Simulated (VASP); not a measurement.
# ZrSe2: structure and properties in VASP, part 3 of 7

Aim: relax ZrSe2 with optB86b-vdW, compute its properties on that cell and hold them against experiment. The start is a cell from a database of measured crystal structures.

VASP 6.6.1, plane waves and PAW; the level of theory is named at each step.

So far, gap on the k-mesh (eV): step 2 (full relaxation (optB86b-vdW)) 0.238; step 3 (second relaxation) 0.236; step 4 (single point with fields (optB86b-vdW)) 0.236. The relaxed cell has a = 3.765, c = 6.143 Å (conventional setting).

The database entry behind the starting cell differs from later determinations by our own check (c about 0.8 % long), so it need not match the best structure at ambient conditions.

## (5) Band structure (optB86b-vdW)

Level of this step: optB86b-vdW; plane waves and PAW (Zr_sv, Se) (VASP).

Levels along the symmetry lines show where the bands peak and cross; KPOINTS_OPT computes them in the converged potential.

INCAR reads:

```
SYSTEM = ZrSe2
PREC = Accurate
ENCUT = 400
EDIFF = 1E-06
NELM = 100
ISMEAR = 0
SIGMA = 0.05
LREAL = .FALSE.
ALGO = Normal
GGA = MK
AGGAC = 0
LUSE_VDW = .TRUE.
PARAM1 = 0.1234
PARAM2 = 1
LASPH = .TRUE.
NBANDS = 25
LORBIT = 11
LWAVE = .FALSE.
LCHARG = .FALSE.
KPAR = 2
```

POSCAR reads:

```
ZrSe2
1.0
    3.7651855596      0.0000000000      0.0000000000
   -1.8825927798      3.2607463446      0.0000000000
    0.0000000000      0.0000000000      6.1426779831
Zr Se
1 2
Direct
    0.0000000000      0.0000000000      0.0000000000
    0.3333333333      0.6666666667      0.2594874620
    0.6666666667      0.3333333333      0.7405125380
```

KPOINTS reads:

```
Automatic mesh
0
Gamma
7 7 4
0 0 0
```

KPOINTS_OPT reads:

```
Line mode
16
Line-mode
Reciprocal
  0.00000000   0.00000000   0.00000000 GAMMA
  0.50000000   0.00000000   0.00000000 M

  0.50000000   0.00000000   0.00000000 M
  0.33333333   0.33333333   0.00000000 K

  0.33333333   0.33333333   0.00000000 K
  0.00000000   0.00000000   0.00000000 GAMMA

  0.00000000   0.00000000   0.00000000 GAMMA
  0.00000000   0.00000000   0.50000000 A

  0.00000000   0.00000000   0.50000000 A
  0.50000000   0.00000000   0.50000000 L

  0.50000000   0.00000000   0.50000000 L
  0.33333333   0.33333333   0.50000000 H

  0.33333333   0.33333333   0.50000000 H
  0.00000000   0.00000000   0.50000000 A

  0.50000000   0.00000000   0.50000000 L
  0.50000000   0.00000000   0.00000000 M

  0.33333333   0.33333333   0.00000000 K
  0.33333333   0.33333333   0.50000000 H
```

PAW data sets: Zr_sv and Se (PBE family, release 64).

Run with:

```
> mpirun -np 2 vasp_std
```

Log:

```text
[... set-up lines as in an earlier step ...]
 entering main loop
       N       E                     dE             d eps       ncg     rms          rms(c)
DAV:   1     0.131969763911E+03    0.13197E+03   -0.97498E+03  1408   0.715E+02
DAV:   2    -0.828956709330E+01   -0.14026E+03   -0.13548E+03  1741   0.196E+02
DAV:   3    -0.155427531411E+02   -0.72532E+01   -0.71799E+01  2144   0.388E+01
DAV:   4    -0.156822488097E+02   -0.13950E+00   -0.13935E+00  1862   0.474E+00
DAV:   5    -0.156839603746E+02   -0.17116E-02   -0.17115E-02  1930   0.464E-01    0.130E+01
DAV:   6    -0.141176721869E+02    0.15663E+01   -0.42899E+00  1517   0.928E+00    0.520E+00
DAV:   7    -0.140536641283E+02    0.64008E-01   -0.29652E-01  1581   0.270E+00    0.272E+00
DAV:   8    -0.140518375676E+02    0.18266E-02   -0.68414E-02  1740   0.136E+00    0.456E-01
DAV:   9    -0.140524224232E+02   -0.58486E-03   -0.89541E-03  1587   0.527E-01    0.225E-01
DAV:  10    -0.140527172503E+02   -0.29483E-03   -0.84829E-04  1743   0.173E-01    0.876E-02
DAV:  11    -0.140526987093E+02    0.18541E-04   -0.71331E-05  1656   0.377E-02    0.265E-02
DAV:  12    -0.140527136349E+02   -0.14926E-04   -0.19411E-05  1593   0.232E-02    0.616E-03
DAV:  13    -0.140527138194E+02   -0.18444E-06   -0.85588E-07  1354   0.435E-03
   1 F= -.14052714E+02 E0= -.14052713E+02  d E =-.259497E-05
 Start KPOINTS_OPT (optional k-point list driver)
k-point batch [1-28\144]
       N       E                     dE             ncg
DAV:   1    -0.237458998842E+04   -0.16120E+05     1400
DAV:   2    -0.640041108684E+04   -0.40258E+04     1705
DAV:   3    -0.661033899187E+04   -0.20993E+03     2179
DAV:   4    -0.661465583774E+04   -0.43168E+01     1784
DAV:   5    -0.661470623996E+04   -0.50402E-01     1884
DAV:   6    -0.661470749749E+04   -0.12575E-02     1920
DAV:   7    -0.661470751183E+04   -0.14342E-04     1669
DAV:   8    -0.661470751212E+04   -0.28718E-06     1248
[...]
k-point batch [141-144\144]
       N       E                     dE             ncg
DAV:   1     0.172766064581E+05   -0.33224E+04      200
DAV:   2     0.167130024010E+05   -0.56360E+03      263
DAV:   3     0.166822559885E+05   -0.30746E+02      311
DAV:   4     0.166812398907E+05   -0.10161E+01      248
DAV:   5     0.166812283670E+05   -0.11524E-01      251
DAV:   6     0.166812282839E+05   -0.83120E-04      263
DAV:   7     0.166812282819E+05   -0.20103E-05      236
DAV:   8     0.166812282819E+05   -0.39407E-07      175
```

It took 2 min on 2 MPI ranks of Intel Xeon Platinum 8488C (Sapphire Rapids), shared host; peak memory 0.77 GiB.

Parts of OUTCAR (step 5):

```text
   k-points           NKPTS =     28   k-points in BZ     NKDIM =     28   number of bands    NBANDS=     25

   NELECT =      24.0000    total number of electrons

 E-fermi :   4.6145

 k-point     1 :       0.0000    0.0000    0.0000
  band No.  band energies     occupation
    ...
      8       1.8604      2.00000
      9       1.8604      2.00000
     10       4.4654      1.99998
     11       4.4654      1.99998
     12       4.5049      1.99806
     13       5.5088      0.00000
     14       5.5088      0.00000
     15       5.8491      0.00000
     16       8.5758      0.00000
     17       8.5758      0.00000
    ...

Total vdW correction in eV:      3.6467303

  Total        0.0046904      0.0046904     -0.0186127      0.0000000      0.0000000     -0.0000000
  in kB        0.0996449      0.0996449     -0.3954196      0.0000000      0.0000000     -0.0000000
  external PRESSURE =      -0.0653766 kB  Pullay stress =       0.0000000 kB

 POSITION                                       TOTAL-FORCE (eV/Angst)
 -----------------------------------------------------------------------------------
      0.00000      0.00000      0.00000        -0.000000      0.000000      0.000000
     -0.00000      2.17383      1.59395         0.000000      0.000000     -0.001495
      1.88259      1.08692      4.54873         0.000000     -0.000000      0.001495
 -----------------------------------------------------------------------------------
    total drift:                                0.000000     -0.000000      0.000000

  FREE ENERGIE OF THE ION-ELECTRON SYSTEM (eV)
  ---------------------------------------------------
  free  energy   TOTEN  =       -14.0527138194 eV

  energy  without entropy=      -14.0527112244  energy(sigma->0) =      -14.05271252

Total vdW correction in eV:      3.6467216

[... 8 parts as in an earlier step ...]

[... 8 further parts left out ...]
```

Spin-orbit coupling is off here; it would split degenerate levels.

Numbers from this step:

```
bands                             : 25
pressure                          : -0.006538 GPa
least gap on mesh and path        : 0.1667 eV
least direct gap on mesh and path : 1.004 eV
conduction bottom at k            : 0.5, 0, 0.5
```

The electronic bands at the labelled points (eV, zero at the valence-band top; v1 is the highest filled band, c1 the lowest empty one):

```tsv
point	v4	v3	v2	v1	c1	c2	c3	c4
Γ	-2.64	-0.04	-0.04	0.00	1.00	1.00	1.34	4.07
0.53 of the way	-2.92	-2.43	-1.18	-0.92	0.69	2.09	2.22	4.29
M	-2.80	-2.48	-2.32	-1.40	0.39	2.51	2.91	4.66
0.47 of the way	-2.65	-2.50	-2.43	-1.92	1.21	2.48	2.70	4.14
K	-3.66	-2.41	-2.41	-1.81	1.74	2.53	2.53	3.94
0.53 of the way	-2.97	-2.36	-1.76	-0.74	1.12	1.84	2.42	3.61
Γ	-2.64	-0.04	-0.04	0.00	1.00	1.00	1.34	4.07
0.47 of the way	-2.62	-1.03	-0.14	-0.14	0.99	0.99	1.68	4.28
A	-2.58	-2.33	-0.26	-0.26	0.97	0.97	1.81	4.54
0.47 of the way	-2.48	-2.25	-1.18	-1.05	0.76	2.07	2.58	3.54
L	-2.70	-2.66	-1.01	-1.00	0.17	2.51	2.88	4.25
0.47 of the way	-2.71	-2.64	-1.91	-1.38	0.84	2.43	2.61	4.07
H	-3.37	-2.57	-2.10	-2.10	1.80	2.03	2.03	4.86
0.47 of the way	-2.49	-2.04	-2.03	-1.19	1.39	1.53	2.80	3.86
A	-2.58	-2.33	-0.26	-0.26	0.97	0.97	1.81	4.54
jump to L	-2.70	-2.66	-1.01	-1.00	0.17	2.51	2.88	4.25
0.47 of the way	-2.64	-2.62	-1.57	-1.17	0.32	2.51	2.90	4.54
M	-2.80	-2.48	-2.32	-1.40	0.39	2.51	2.91	4.66
jump to K	-3.66	-2.41	-2.41	-1.81	1.74	2.53	2.53	3.94
0.53 of the way	-3.65	-2.23	-2.23	-2.18	1.78	2.23	2.23	4.43
H	-3.37	-2.57	-2.10	-2.10	1.80	2.03	2.03	4.86
```

Of the projections kept (Zr, Se), the largest for each band there; the rest of the weight can lie on other orbitals:

```tsv
point	v4	v3	v2	v1	c1	c2	c3	c4
Γ	Se 0.53	Se 0.98	Se 0.98	Se 0.99	Zr 0.95	Zr 0.95	Zr 0.86	Zr 0.57
M	Se 0.61	Se 0.57	Se 0.93	Se 0.95	Zr 0.75	Zr 0.99	Zr 0.94	Zr 0.81
K	Se 0.70	Se 0.74	Se 0.74	Se 0.92	Zr 0.94	Zr 0.77	Zr 0.77	Zr 0.82
Γ	Se 0.53	Se 0.98	Se 0.98	Se 0.99	Zr 0.95	Zr 0.95	Zr 0.86	Zr 0.57
A	Se 0.52	Se 0.98	Se 0.98	Se 0.98	Zr 0.95	Zr 0.95	Zr 0.76	Zr 0.56
L	Se 0.60	Se 0.65	Se 0.95	Se 0.95	Zr 0.84	Zr 0.99	Zr 0.95	Zr 0.70
```

The path lowers the gap by 0.07 eV against the mesh alone, so a band edge lies off the mesh.

## (6) Density of states (optB86b-vdW)

A density of states needs more k-points than a total energy; ISMEAR = -5 takes tetrahedra, and LORBIT projects the states on the PAW spheres. The mesh is finer than in the run before.

INCAR, as its differences from that of step 5:

```diff
@@ -5,3 +5,3 @@
 NELM = 100
-ISMEAR = 0
+ISMEAR = -5
 SIGMA = 0.05
@@ -20 +20,2 @@
 KPAR = 2
+NEDOS = 2001
```

POSCAR is that of step 5.

KPOINTS reads:

```
Automatic mesh
0
Gamma
10 10 6
0 0 0
```

Run with:

```
> mpirun -np 2 vasp_std
```

Log:

```text
[... set-up lines as in an earlier step ...]
 entering main loop
       N       E                     dE             d eps       ncg     rms          rms(c)
DAV:   1     0.135907057469E+03    0.13591E+03   -0.97804E+03  3616   0.718E+02
DAV:   2    -0.816238279933E+01   -0.14407E+03   -0.13924E+03  4414   0.199E+02
DAV:   3    -0.154964229530E+02   -0.73340E+01   -0.72554E+01  5553   0.394E+01
DAV:   4    -0.156839977514E+02   -0.18757E+00   -0.18724E+00  4670   0.517E+00
DAV:   5    -0.156858553485E+02   -0.18576E-02   -0.18575E-02  4924   0.519E-01    0.130E+01
DAV:   6    -0.141258851092E+02    0.15600E+01   -0.44173E+00  3885   0.927E+00    0.520E+00
DAV:   7    -0.140626513617E+02    0.63234E-01   -0.30243E-01  4059   0.272E+00    0.274E+00
DAV:   8    -0.140607554771E+02    0.18959E-02   -0.68511E-02  4501   0.136E+00    0.456E-01
DAV:   9    -0.140613113028E+02   -0.55583E-03   -0.90454E-03  4030   0.529E-01    0.226E-01
DAV:  10    -0.140616039974E+02   -0.29269E-03   -0.86726E-04  4515   0.175E-01    0.871E-02
DAV:  11    -0.140615854932E+02    0.18504E-04   -0.78127E-05  4161   0.391E-02    0.263E-02
DAV:  12    -0.140616006388E+02   -0.15146E-04   -0.19659E-05  3974   0.235E-02    0.601E-03
DAV:  13    -0.140616008220E+02   -0.18317E-06   -0.95565E-07  3584   0.443E-03
   1 F= -.14061601E+02 E0= -.14061601E+02  d E =0.000000E+00
```

Elapsed: 93 s, on 2 MPI ranks; peak memory 0.85 GiB.

Parts of OUTCAR (step 6):

```text
   k-points           NKPTS =     72   k-points in BZ     NKDIM =     72   number of bands    NBANDS=     25

   NELECT =      24.0000    total number of electrons

 E-fermi :   4.5094

 k-point     1 :       0.0000    0.0000    0.0000
  band No.  band energies     occupation
    ...
      8       1.8601      2.00000
      9       1.8601      2.00000
     10       4.4617      2.00000
     11       4.4617      2.00000
     12       4.5014      2.00000
     13       5.5134      0.00000
     14       5.5134      0.00000
     15       5.8537      0.00000
     16       8.5767      0.00000
     17       8.5767      0.00000
    ...

Total vdW correction in eV:      3.6457692

  Total       -0.0505495     -0.0505495      0.0083100      0.0000000     -0.0000000     -0.0000000
  in kB       -1.0739071     -1.0739071      0.1765421      0.0000000     -0.0000000     -0.0000000
  external PRESSURE =      -0.6570907 kB  Pullay stress =       0.0000000 kB

 POSITION                                       TOTAL-FORCE (eV/Angst)
 -----------------------------------------------------------------------------------
      0.00000      0.00000      0.00000         0.000000     -0.000000     -0.000000
     -0.00000      2.17383      1.59395        -0.000000      0.000000      0.006715
      1.88259      1.08692      4.54873         0.000000     -0.000000     -0.006715
 -----------------------------------------------------------------------------------
    total drift:                                0.000000     -0.000000      0.000000

  FREE ENERGIE OF THE ION-ELECTRON SYSTEM (eV)
  ---------------------------------------------------
  free  energy   TOTEN  =       -14.0616008220 eV

  energy  without entropy=      -14.0616008220  energy(sigma->0) =      -14.06160082

Total vdW correction in eV:      3.6457610

[... 6 parts as in an earlier step ...]

[... 10 further parts left out ...]
```

This step gave:

* irreducible k-points: 72
* free energy (TOTEN): -14.06 eV
* Fermi energy: 4.509 eV
* pressure: -0.06571 GPa
* gap on the k-mesh: 0.1734 eV
* least direct gap on the k-mesh: 1.012 eV

The density of states has structure finer than the step of the table below, so its rows give means over 1 eV, whole bins alone (the curve runs from -12.0 to 7.04 eV). Peaks (eV: height): total -3.8: 4.46, -2.5: 11.3, 2.4: 4.75, 2.7: 5.77; Se p -3.8: 1.57, -2.5: 4.24, -1.4: 1.47, 4.1: 0.725; Zr d -2.5: 2.33, 2.4: 3.37, 2.7: 4.17, 4.1: 2.19; Zr s -4.1: 0.139, 2.8: 0.0867, 6.6: 0.230; Se s -2.5: 0.0739, 3.8: 0.108, 4.9: 0.0689, 7.0: 0.144.

States under -12.0 eV and over 7.0 eV are left out. Density of states against energy, zero at the valence-band top; means over each step; values in states/eV/cell:

```tsv
energy (eV)	total	Se p	Zr d	Zr s	Se s
-6	0	0	0	0	0
-5	0.265	0.0838	0.0203	0.0148	0.00209
-4	2.80	0.956	0.248	0.0803	0.0292
-3	3.46	1.28	0.577	0.0403	0.0342
-2	3.26	1.37	0.407	0.0156	0.0341
-1	2.03	0.987	0.151	0.00361	0.0142
0	0.312	0.114	0.0736	0.00120	0.00187
1	1.90	0.194	1.02	0.0129	0.0109
2	2.44	0.280	1.49	0.00575	0.00955
3	1.54	0.114	1.08	0.0216	0.00438
4	2.70	0.407	1.36	0.00644	0.0630
5	1.38	0.183	0.665	0.0137	0.0498
6	1.03	0.0946	0.0985	0.0516	0.0596
```

The gap on this mesh is 0.17 eV. In the top eV of the valence band the largest shares in the PAW spheres are Se p 52 % and Zr d 7 %. The rest lies in smaller channels or between the spheres.

[end of part 3 of 7]

[Lines on the potential files, build, host, timing and source positions are cut from VASP's logs without a mark.]

[Logs are printed without paths, hosts, clocks, repeated set-up lines and the standing remarks that a program may print on its own settings, such as how far it seeks lower states.]

[Hosts, paths, dates, database ids (printed as entryN), source tags and the programs' standing remarks are cut or masked in the printed files.]

[A measured line is paired with the nearest computed mode of its activity, which favours agreement.]

[In band tables of VASP the shares of atoms and orbitals are scaled to a sum of 1 inside the atoms' spheres.]
